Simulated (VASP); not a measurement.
# Zn2GeS3 (P3m1) in VASP: molecular dynamics with PBEsol+D3(BJ)

Aim: the molecular dynamics of Zn2GeS3 with PBEsol+D3(BJ).

Everything below comes from runs of VASP 6.6.1. Logs are shortened: lines on timing, memory, paths and dates and some standing lists are left out, and cuts for length are marked.

### 1 The cell of the first run

The structure is trigonal, space group P3m1 (No. 156). The conventional cell has a = 3.858 Å, b = 3.858 Å, c = 10.533 Å, α = 90.00°, β = 90.00°, γ = 120.00°. Within 3.1 Å of Zn (site symmetry 3m) lie 4 S at 2.34 to 2.45 Å. Within 3.1 Å of Zn (site symmetry 3m) lie 4 S at 2.33 to 2.45 Å. Ge (site symmetry 3m) has 4 S at 2.56 to 3.00 Å within 3.4 Å. Within 3.1 Å of S (site symmetry 3m) lie 3 Zn at 2.34 Å and 1 Ge at 3.00 Å. Within 3.1 Å of S (site symmetry 3m) lie 4 Zn at 2.33 to 2.45 Å. Within 3.2 Å of S (site symmetry 3m) lie 1 Zn at 2.45 Å and 3 Ge at 2.56 Å.

### 2 Molecular dynamics, PBEsol+D3(BJ)

File INCAR:

```
SYSTEM = Zn2GeS3
ALGO = Normal
EDIFF = 1E-5
ENCUT = 350
GGA = PS
GGA_COMPAT = .False.
IBRION = 0
ISIF = 2
ISMEAR = 0
ISYM = 0
IVDW = 12
LANGEVIN_GAMMA = 10 10 10
LASPH = .True.
LCHARG = .False.
LREAL = .False.
LWAVE = .False.
MAXMIX = 40
MDALGO = 3
NBANDS = 37
NELM = 120
NELMIN = 4
NSW = 20
POTIM = 2.0
PREC = Normal
RANDOM_SEED = 799 0 0
SIGMA = 0.01
TEBEG = 800.0
TEEND = 800.0
```

File KPOINTS:

```
k-points
0
Gamma
  3 3 1
  0 0 0
```

File POSCAR:

```
Zn2GeS3
1.0
    3.8580240000      0.0000000000      0.0000000000
   -1.9290120000      3.3411470000      0.0000000000
    0.0000000000      0.0000000000     10.5328850000
Zn Ge S
2 1 3
Direct
    0.6666666667      0.3333333333      0.3515410000
    0.3333333333      0.6666666667      0.6481970000
    0.0000000000      0.0000000000      0.9999760000
    0.0000000000      0.0000000000      0.2846840000
    0.6666666667      0.3333333333      0.5844610000
    0.3333333333      0.6666666667      0.8811410000
```

Potentials or basis: VASP PAW PBE potentials, release 64 (Zn, Ge_d, S).

Run with:

```
$ cat potpaw_PBE.64/Zn/POTCAR potpaw_PBE.64/Ge_d/POTCAR potpaw_PBE.64/S/POTCAR > POTCAR
$ mpirun -np 1 vasp_std > vasp.out
```

OUTCAR:

```text
SYSTEM = Zn2GeS3
   EDIFF = 1E-5
   ENCUT = 350
   GGA = PS
   IBRION = 0
   ISIF = 2
   ISMEAR = 0
   ISYM = 0
   IVDW = 12
   LASPH = .True.
   LREAL = .False.
   NELM = 120
   NELMIN = 4
   NSW = 20
   POTIM = 2.0
   PREC = Normal
   TEBEG = 800.0
 IVDW          = 12

 ion  position               nearest neighbor table
   1  0.667  0.333  0.352-   4 2.34   4 2.34   4 2.34   5 2.45
   2  0.333  0.667  0.648-   5 2.33   5 2.33   5 2.33   6 2.45
   3  0.000  0.000  1.000-   6 2.56   6 2.56   6 2.56
   4  0.000  0.000  0.285-   1 2.34   1 2.34   1 2.34
   5  0.667  0.333  0.584-   2 2.33   2 2.33   2 2.33   1 2.45
   6  0.333  0.667  0.881-   2 2.45   3 2.56   3 2.56   3 2.56

IMPORTANT INFORMATION: All symmetrisations will be switched off!
NOSYMM: (Re-)initialisation of all symmetry stuff for point group C_1.

----------------------------------------------------------------------------------------

                                     Primitive cell

  volume of cell :     135.7713

  direct lattice vectors                    reciprocal lattice vectors
     3.858024000  0.000000000  0.000000000     0.259200046  0.149649207  0.000000000
    -1.929012000  3.341147000  0.000000000     0.000000000  0.299298415  0.000000000
     0.000000000  0.000000000 10.532885000     0.000000000  0.000000000  0.094940750

  length of vectors
     3.858024000  3.858024180 10.532885000     0.299298429  0.299298415  0.094940750

  position of ions in fractional coordinates (direct lattice)
     0.666666667  0.333333333  0.351541000
     0.333333333  0.666666667  0.648197000
     0.000000000  0.000000000  0.999976000
     0.000000000  0.000000000  0.284684000
     0.666666667  0.333333333  0.584461000
     0.333333333  0.666666667  0.881141000

  ion indices of the primitive-cell ions
   primitive index   ion index
                 1           1
                 2           2
                 3           3
                 4           4
                 5           5
                 6           6

----------------------------------------------------------------------------------------

 KPOINTS: k-points

Automatic generation of k-mesh.
 Grid dimensions read from file:
 generate k-points for:    3    3    1

 Generating k-lattice:

  Cartesian coordinates                     Fractional coordinates (reciprocal lattice)
     0.086400015  0.049883069  0.000000000     0.333333333  0.000000000  0.000000000
     0.000000000  0.099766138  0.000000000     0.000000000  0.333333333  0.000000000
     0.000000000  0.000000000  0.094940750     0.000000000  0.000000000  1.000000000

  Length of vectors
     0.099766143  0.099766138  0.094940750

  Shift w.r.t. Gamma in fractional coordinates (k-lattice)
     0.000000000  0.000000000  0.000000000

 Subroutine IBZKPT returns following result:
 ===========================================

 Found      5 irreducible k-points:

 Following reciprocal coordinates:
            Coordinates               Weight
  0.000000  0.000000  0.000000      1.000000
  0.333333  0.000000  0.000000      2.000000
  0.000000  0.333333  0.000000      2.000000
 -0.333333  0.333333  0.000000      2.000000
  0.333333  0.333333  0.000000      2.000000
   k-points           NKPTS =      5   k-points in BZ     NKDIM =      5   number of bands    NBANDS=     37
   number of dos      NEDOS =    301   number of ions     NIONS =      6
   total plane-waves  NPLWV =  15552
   dimension x,y,z NGX =    18 NGY =   18 NGZ =   48
   dimension x,y,z NGXF=    36 NGYF=   36 NGZF=   96
   ions per type =               2   1   3
   NGX,Y,Z   is equivalent  to a cutoff of   7.76,  7.76,  7.58 a.u.
   NGXF,Y,Z  is equivalent  to a cutoff of  15.51, 15.51, 15.15 a.u.
 SYSTEM =  Zn2GeS3
   PREC   = normal    normal or accurate (medium, high low for compatibility)
   ISTART =      0    job   : 0-new  1-cont  2-samecut
   ICHARG =      2    charge: 1-file 2-atom 10-const
   ISPIN  =      1    spin polarized calculation?
   LNONCOLLINEAR =      F non collinear calculations
   LSORBIT =      F    spin-orbit coupling
   LASPH  =      T    aspherical Exc in radial PAW
   ENCUT  =  350.0 eV  25.72 Ry    5.07 a.u.   5.89  5.89 16.07*2*pi/ulx,y,z
   NELM   =    120;   NELMIN=  4; NELMDL= -5     # of ELM steps
   EDIFF  = 0.1E-04   stopping-criterion for ELM
   LREAL  =      F    real-space projection
   EDIFFG = 0.1E-03   stopping-criterion for IOM
   NSW    =     20    number of steps for IOM
   IBRION =      0    ionic relax: 0-MD 1-quasi-New 2-CG
   NFREE  =      0    steps in history (QN), initial steepest desc. (CG)
   ISIF   =      2    stress and relaxation
   ISYM   =      0    0-nonsym 1-usesym 2-fastsym
   POTIM  = 2.0000    time-step for ionic-motion
   TEBEG  =  800.0;   TEEND  = 800.0 temperature during run
   PSTRESS=    0.0 pullay stress
   NELECT =      56.0000    total number of electrons
   NUPDOWN=      -1.0000    fix difference up-down
   EMIN   =  10.00;   EMAX   =-10.00  energy-range for DOS
   EFERMI =   0.00;   METHOD = LEGACY
   ISMEAR =     0;   SIGMA  =   0.01  broadening in eV -4-tet -1-fermi 0-gaus
   EFERMI_NEDOS =   21; number of points for ismear=-14 and -15
   IALGO  =     38    algorithm
   IMIX   =      4    mixing-type and parameters
     AMIX     =   0.40;   BMIX     =  1.00
     AMIX_MAG =   1.60;   BMIX_MAG =  1.00
  volume/ion in A,a.u.               =      22.63       152.70
  Fermi-wavevector in a.u.,A,eV,Ry     =   1.218620  2.302857 20.205116  1.485034
  Thomas-Fermi vector in A             =   2.353900
   LORBIT       =      0    0 simple, 1 ext, 2 COOP (PROOUT), +10 PAW based schemes
   GGA     = PS    functional components
   LHFCALC =     F    Hartree Fock is set to
   AEXX    =    0.0000 exact exchange contribution
   IVDW    =    12    specifies the selected vdW correction
   LEPSILON=     F    determine dielectric tensor
   LRPA    =     F    only Hartree local field effects (RPA)
 molecular dynamics for ions
 non-spin polarized calculation
 Gauss-broadening in eV      SIGMA  =   0.01
  energy-cutoff  :      350.00
  volume of cell :      135.77
 maximum number of plane-waves:      2036
   NGX = 11   NGY = 11   NGZ = 33

--------------------------------------- Ionic step        1  -------------------------------------------

 number of electron      56.0000154 magnetization

 Free energy of the ion-electron system (eV)
  ---------------------------------------------------
  ext. energy  EPLUGINS =         0.00000000
  ---------------------------------------------------
  free energy    TOTEN  =       -23.85587266 eV

  energy without entropy =      -23.85587266  energy(sigma->0) =      -23.85587266

------------------------ aborting loop because EDIFF is reached ----------------------------------------

 Edisp (eV)   -1.45290

 E8    (eV) :    -0.8993

  FORCE on cell =-STRESS in cart. coord.  units (eV):
  Direction    XX          YY          ZZ          XY          YZ          ZX
  --------------------------------------------------------------------------------------
  -------------------------------------------------------------------------------------
  Total      -2.79544    -2.79651    -3.93859    -0.00070    -0.00002     0.00002
  in kB     -32.98773   -33.00038   -46.47763    -0.00825    -0.00022     0.00021
  external pressure =      -37.49 kB  Pullay stress =        0.00 kB

 VOLUME and BASIS-vectors are now :
 -----------------------------------------------------------------------------
  energy-cutoff  :      350.00
  volume of cell :      135.77
      direct lattice vectors                 reciprocal lattice vectors
     3.858024000  0.000000000  0.000000000     0.259200046  0.149649207  0.000000000
    -1.929012000  3.341147000  0.000000000     0.000000000  0.299298415  0.000000000
     0.000000000  0.000000000 10.532885000     0.000000000  0.000000000  0.094940750
[... 124 lines left out ...]
  energy  without entropy=      -25.3055669769  energy(sigma->0) =      -25.30556698

  ENERGY OF THE ELECTRON-ION-THERMOSTAT SYSTEM (eV)
  ---------------------------------------------------
% ion-electron   TOTEN  =       -25.305567  see above
  kinetic energy EKIN   =         0.621994
  kin. lattice  EKIN_LAT=         0.000000  (temperature  801.99 K)
  nose potential ES     =         0.000000
  nose kinetic   EPS    =         0.000000
  ---------------------------------------------------
  total energy   ETOTAL =       -24.683573 eV

[... ionic steps 4 to 17 ...]

--------------------------------------- Ionic step       18  -------------------------------------------

 number of electron      55.9999950 magnetization

------------------------ aborting loop because EDIFF is reached ----------------------------------------

 Edisp (eV)   -1.45383

 E8    (eV) :    -0.8999

  FORCE on cell =-STRESS in cart. coord.  units (eV):
  Direction    XX          YY          ZZ          XY          YZ          ZX
  --------------------------------------------------------------------------------------
  -------------------------------------------------------------------------------------
  Total      -0.11158    -3.69453    -3.72835     0.66558     1.34112     0.59506
  in kB      -1.31665   -43.59754   -43.99662     7.85420    15.82595     7.02204
  external pressure =      -29.64 kB  Pullay stress =        0.00 kB
[... 81 lines left out ...]
  ENERGY OF THE ELECTRON-ION-THERMOSTAT SYSTEM (eV)
  ---------------------------------------------------
% ion-electron   TOTEN  =       -24.987211  see above
  kinetic energy EKIN   =         0.263386
  kin. lattice  EKIN_LAT=         0.000000  (temperature  339.60 K)
  nose potential ES     =         0.000000
  nose kinetic   EPS    =         0.000000
  ---------------------------------------------------
  total energy   ETOTAL =       -24.723825 eV

--------------------------------------- Ionic step       20  -------------------------------------------

 number of electron      55.9999978 magnetization

 Free energy of the ion-electron system (eV)
  ---------------------------------------------------
  ext. energy  EPLUGINS =         0.00000000
  ---------------------------------------------------
  free energy    TOTEN  =       -23.51787711 eV

  energy without entropy =      -23.51787711  energy(sigma->0) =      -23.51787711

 E-fermi :   2.5295     XC(G=0):  -9.3297

 val. band max:        2.4753727019   @ k =   0.0000   0.0000   0.0000
 cond. band min:       3.4505981729   @ k =  -0.3333   0.3333   0.0000
 fundamental gap:      0.9752254710
 Fermi energy:         2.5295287255

 k-point     1 :       0.0000    0.0000    0.0000
  band No.  band energies     occupation
      1     -22.2905      2.00000
      2     -22.2723      2.00000
      3     -22.2518      2.00000
      4     -22.2395      2.00000
      5     -22.2175      2.00000
      6     -11.8346      2.00000
[... 29 lines left out ...]
     36       8.5839      0.00000
     37       8.9702      0.00000

 k-point     2 :       0.3333    0.0000    0.0000
  band No.  band energies     occupation
      1     -22.2866      2.00000
      2     -22.2732      2.00000
      3     -22.2491      2.00000
      4     -22.2451      2.00000
      5     -22.2132      2.00000
      6     -11.0262      2.00000
[... 29 lines left out ...]
     36       8.9641      0.00000
     37       9.3838      0.00000

 k-point     3 :       0.0000    0.3333    0.0000
  band No.  band energies     occupation
      1     -22.2948      2.00000
      2     -22.2674      2.00000
      3     -22.2485      2.00000
      4     -22.2397      2.00000
      5     -22.2180      2.00000
      6     -11.2227      2.00000
[... 29 lines left out ...]
     36       9.0300      0.00000
     37       9.6706      0.00000

 k-point     4 :      -0.3333    0.3333    0.0000
  band No.  band energies     occupation
      1     -22.2870      2.00000
      2     -22.2706      2.00000
      3     -22.2521      2.00000
      4     -22.2445      2.00000
      5     -22.2130      2.00000
      6     -11.0549      2.00000
[... 29 lines left out ...]
     36       9.0240      0.00000
     37       9.5235      0.00000

 k-point     5 :       0.3333    0.3333    0.0000
  band No.  band energies     occupation
      1     -22.2889      2.00000
      2     -22.2693      2.00000
      3     -22.2493      2.00000
      4     -22.2447      2.00000
      5     -22.2134      2.00000
      6     -10.5937      2.00000
[... 66 lines left out ...]
  FREE ENERGIE OF THE ION-ELECTRON SYSTEM (eV)
  ---------------------------------------------------
  free  energy   TOTEN  =       -24.9719198856 eV

  energy  without entropy=      -24.9719198856  energy(sigma->0) =      -24.97191989

  ENERGY OF THE ELECTRON-ION-THERMOSTAT SYSTEM (eV)
  ---------------------------------------------------
% ion-electron   TOTEN  =       -24.971920  see above
  kinetic energy EKIN   =         0.255658
  kin. lattice  EKIN_LAT=         0.000000  (temperature  329.64 K)
  nose potential ES     =         0.000000
  nose kinetic   EPS    =         0.000000
  ---------------------------------------------------
  total energy   ETOTAL =       -24.716262 eV
```

It took 2.8 min on 1 thread of Intel Xeon 8259CL, shared host; peak memory 0.19 GiB.

What came out:

```
Dispersion energy per atom : -0.242 eV
```

The path:
| step | potential energy change (eV) | largest force (eV/Å) | pressure (GPa) | volume (Å³) | temperature (K) |
| --- | --- | --- | --- | --- | --- |
| 1 | 0.0000 | 0.1978 | -3.75 | 135.77 | 835 |
| 2 | -0.0007 | 0.1461 | -3.79 | 135.77 | 853 |
| 3 | 0.0032 | 0.1817 | -3.76 | 135.77 | 802 |
| 4 | 0.0120 | 0.3021 | -3.76 | 135.77 | 751 |
| 5 | 0.0245 | 0.4219 | -3.69 | 135.77 | 741 |
| 6 | 0.0412 | 0.5511 | -3.62 | 135.77 | 727 |
| 7 | 0.0626 | 0.6843 | -3.56 | 135.77 | 662 |
| 8 | 0.0868 | 0.8124 | -3.44 | 135.77 | 581 |
| 9 | 0.1137 | 0.9376 | -3.43 | 135.77 | 497 |
| 10 | 0.1374 | 1.0303 | -3.42 | 135.77 | 472 |
| 11 | 0.1612 | 1.1151 | -3.38 | 135.77 | 450 |
| 12 | 0.1833 | 1.1810 | -3.30 | 135.77 | 406 |
| 13 | 0.2066 | 1.2461 | -3.15 | 135.77 | 415 |
| 14 | 0.2315 | 1.3051 | -3.04 | 135.77 | 393 |
| 15 | 0.2544 | 1.3493 | -3.10 | 135.77 | 356 |
| 16 | 0.2757 | 1.3879 | -3.06 | 135.77 | 354 |
| 17 | 0.2944 | 1.4202 | -2.90 | 135.77 | 331 |
| 18 | 0.3064 | 1.4114 | -2.96 | 135.77 | 319 |
| 19 | 0.3216 | 1.4093 | -2.89 | 135.77 | 340 |
| 20 | 0.3369 | 1.3992 | -2.90 | 135.77 | 330 |

Caveat: the k points lie up to 0.63 Å⁻¹ apart; the cutoff is under 1.25 times the usual one of these potentials, so pressure, stress and relaxed cells hold a basis-set (Pulay) error; the PAW data sets were made with another functional, which shifts forces and pressure a little.
